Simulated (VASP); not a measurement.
**MoS2: structure and properties in VASP**

Wanted: the relaxed cell of MoS2 and its properties. The steps: full relaxation (r2SCAN + rVV10), second relaxation, single point with fields (r2SCAN + rVV10), bands along the symmetry lines (r2SCAN + rVV10), total and projected DOS (r2SCAN + rVV10) and zone-centre phonons (r2SCAN + rVV10). The start is a cell from a database of measured crystal structures.

Program: VASP 6.6.1. Level of theory: r2SCAN with rVV10; plane waves and PAW (Mo_sv, S). Results are calculated unless marked as measured.

**1. The structure**

Before any relaxation, the start is as follows. The structure is trigonal, space group R3m (No. 160). Conventional cell: a = 3.160 Å, b = 3.160 Å, c = 18.450 Å, α = 90.00°, β = 90.00°, γ = 120.00°. Nearest to Mo lie 6 S at 2.39 Å. Nearest to S lie 3 Mo at 2.39 Å. Nearest to S lie 3 Mo at 2.39 Å. Farther neighbours and most contacts between anions are not listed.

**2. Full relaxation (r2SCAN + rVV10)**

The start need not lie at this functional's minimum. ISIF = 3 frees volume, shape and positions, and EDIFFG sets the threshold on forces and stress at which the search stops. r2SCAN adds the kinetic-energy density, costs more than a GGA and is run with LASPH. LUSE_VDW switches on a nonlocal correlation term for dispersion.

Input file INCAR:

```
SYSTEM = MoS2
PREC = Accurate
ENCUT = 400
EDIFF = 1E-06
NELM = 100
ISMEAR = 0
SIGMA = 0.05
LREAL = .FALSE.
ALGO = Normal
METAGGA = R2SCAN
LUSE_VDW = .TRUE.
IVDW_NL = 2
BPARAM = 11.95
CPARAM = 0.0093
LASPH = .TRUE.
NBANDS = 19
LORBIT = 11
LWAVE = .FALSE.
LCHARG = .FALSE.
KPAR = 2
IBRION = 2
NSW = 60
ISIF = 3
EDIFFG = -0.01
```

Input file POSCAR:

```
MoS2
1.0
    1.5800000000      2.7366402759      0.0000000000
   -1.5800000000      2.7366402759      0.0000000000
    0.0000000000     -1.8244268506      6.1500000000
Mo S
1 2
Direct
    0.0000000000      0.0000000000      0.0000000000
    0.2500000000      0.2500000000      0.7500000000
    0.4170000000      0.4170000000      0.2510000000
```

Input file KPOINTS:

```
Automatic mesh
0
Gamma
7 7 7
0 0 0
```

Potentials, in the order of the species: Mo_sv and S (PBE family, release 64).

Run with:

```console
$ mpirun -np 2 vasp_std
```

Planned after this: second relaxation; single point with fields (r2SCAN + rVV10); bands along the symmetry lines (r2SCAN + rVV10); total and projected DOS (r2SCAN + rVV10); zone-centre phonons (r2SCAN + rVV10).

Q: Predict the relaxed volume and band gap.

With r2SCAN + rVV10, MoS2 relaxes to 17.92 Å³/atom in space group R3m (held by the symmetry of the run) and has an indirect gap of 1.01 eV. Against the listed cell the volume lies +1.1 % (a +0.5 %, c +0.2 %). Not obtained: zone-centre phonons (r2SCAN + rVV10), because the run hit its time limit.

```
relaxed volume                                             : 17.92 Å³/atom
band gap                                                   : 1.01 eV, indirect (least direct gap of that run 1.81 eV)
gap among the points of the DOS mesh alone, an upper bound : 1.04 eV
```

Bands along the symmetry lines (r2SCAN + rVV10): The path shows an indirect gap of 1.01 eV (valence top at Z, conduction bottom between Γ and X). The least direct gap is 1.81 eV. Semilocal functionals usually underestimate gaps. Spin-orbit coupling is left out; it would split some degenerate bands. No search among competing phases was made, and a listed structure need not be the one stable at ambient conditions. All values are for a static lattice at zero temperature.

Wall times in the study that this comes from, which may hold more runs than are used here (VASP, r2SCAN+rVV10, MoS2, 3 atoms, cutoff 400 eV), all on 2 MPI ranks of AMD EPYC 7R43 (Zen 3), shared host:

| run | k-mesh | runs | wall time |
| --- | --- | --- | --- |
| cell relaxation | 7×7×7 | 2 | 2.6 to 15 min each |
| SCF | 7×7×7 | 1 | 2.4 min |
| SCF and bands | 7×7×7 | 1 | 5.2 min |
| SCF and DOS | 10×10×10 | 1 | 5.3 min |
| finite displacements (stopped at its time limit) | 16×16×16 | 1 | 2.3 h |

[Lines on the potential files, build, host, timing and source positions are cut from VASP's logs without a mark.]

[Logs are printed without paths, hosts, clocks, repeated set-up lines and the standing remarks that a program may print on its own settings, such as how far it seeks lower states.]

[Hosts, paths, dates, database ids (printed as entryN), source tags and the programs' standing remarks are cut or masked in the printed files.]

[A measured line is paired with the nearest computed mode of its activity, which favours agreement.]

[In band tables of VASP the shares of atoms and orbitals are scaled to a sum of 1 inside the atoms' spheres.]
